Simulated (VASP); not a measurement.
Input of a VASP 6.6.1 run:

File POSCAR:

```
Mg3Sc
1.0
    4.4314401255      0.0000000000      0.0000000000
    0.0000000000      4.4314401255      0.0000000000
    0.0000000000      0.0000000000      4.4314401255
Mg Sc
3 1
Direct
    0.5000000000      0.5000000000      0.0000000000
    0.5000000000      0.0000000000      0.5000000000
    0.0000000000      0.5000000000      0.5000000000
    0.0000000000      0.0000000000      0.0000000000
```

Contents of INCAR.step1:

```
SYSTEM = Mg3Sc
  PREC = Accurate
  ENCUT = 520
  ISMEAR = -1
  SIGMA = 0.05
  LREAL = .FALSE.
  LASPH = .TRUE.
  NELM = 100
  NBANDS = 16
  GGA = PE
  ALGO = Normal
  EDIFF = 1E-4
  LWAVE = .TRUE.
  LCHARG = .FALSE.
```

The input INCAR.step2:

```
SYSTEM = Mg3Sc
  PREC = Accurate
  ENCUT = 520
  EDIFF = 1E-6
  ISMEAR = -1
  SIGMA = 0.05
  LREAL = .FALSE.
  LASPH = .TRUE.
  NELM = 100
  ALGO = Normal
  ISIF = 2
  LWAVE = .FALSE.
  LCHARG = .FALSE.
  METAGGA = R2SCAN
  LMIXTAU = .TRUE.
  NBANDS = 16
  ISTART = 1
```

Contents of KPOINTS:

```
regular mesh
0
G
  5 5 5
  0 0 0
```

Potentials or basis: VASP PAW PBE potentials, release 64 (Mg, Sc_sv).

Run with:

```bash
$ cat potpaw_PBE.64/Mg/POTCAR potpaw_PBE.64/Sc_sv/POTCAR > POTCAR
$ cp INCAR.step1 INCAR
$ mpirun -np 1 vasp_std > vasp.out
$ cp INCAR.step2 INCAR
$ mpirun -np 1 vasp_std > vasp.out
```

What does it give for the pressure?

2.2 GPa.

Estimate the band gap on the k mesh.

none (metal or under the smearing width).

Caveat: the PAW data sets were made with another functional, which shifts forces and pressure a little.

The r2SCAN single point behind this (4 atoms in its input) took 48 s of wall time on one MPI rank of AMD EPYC 9R45 (Zen 5). The host was shared, so the time is rough.
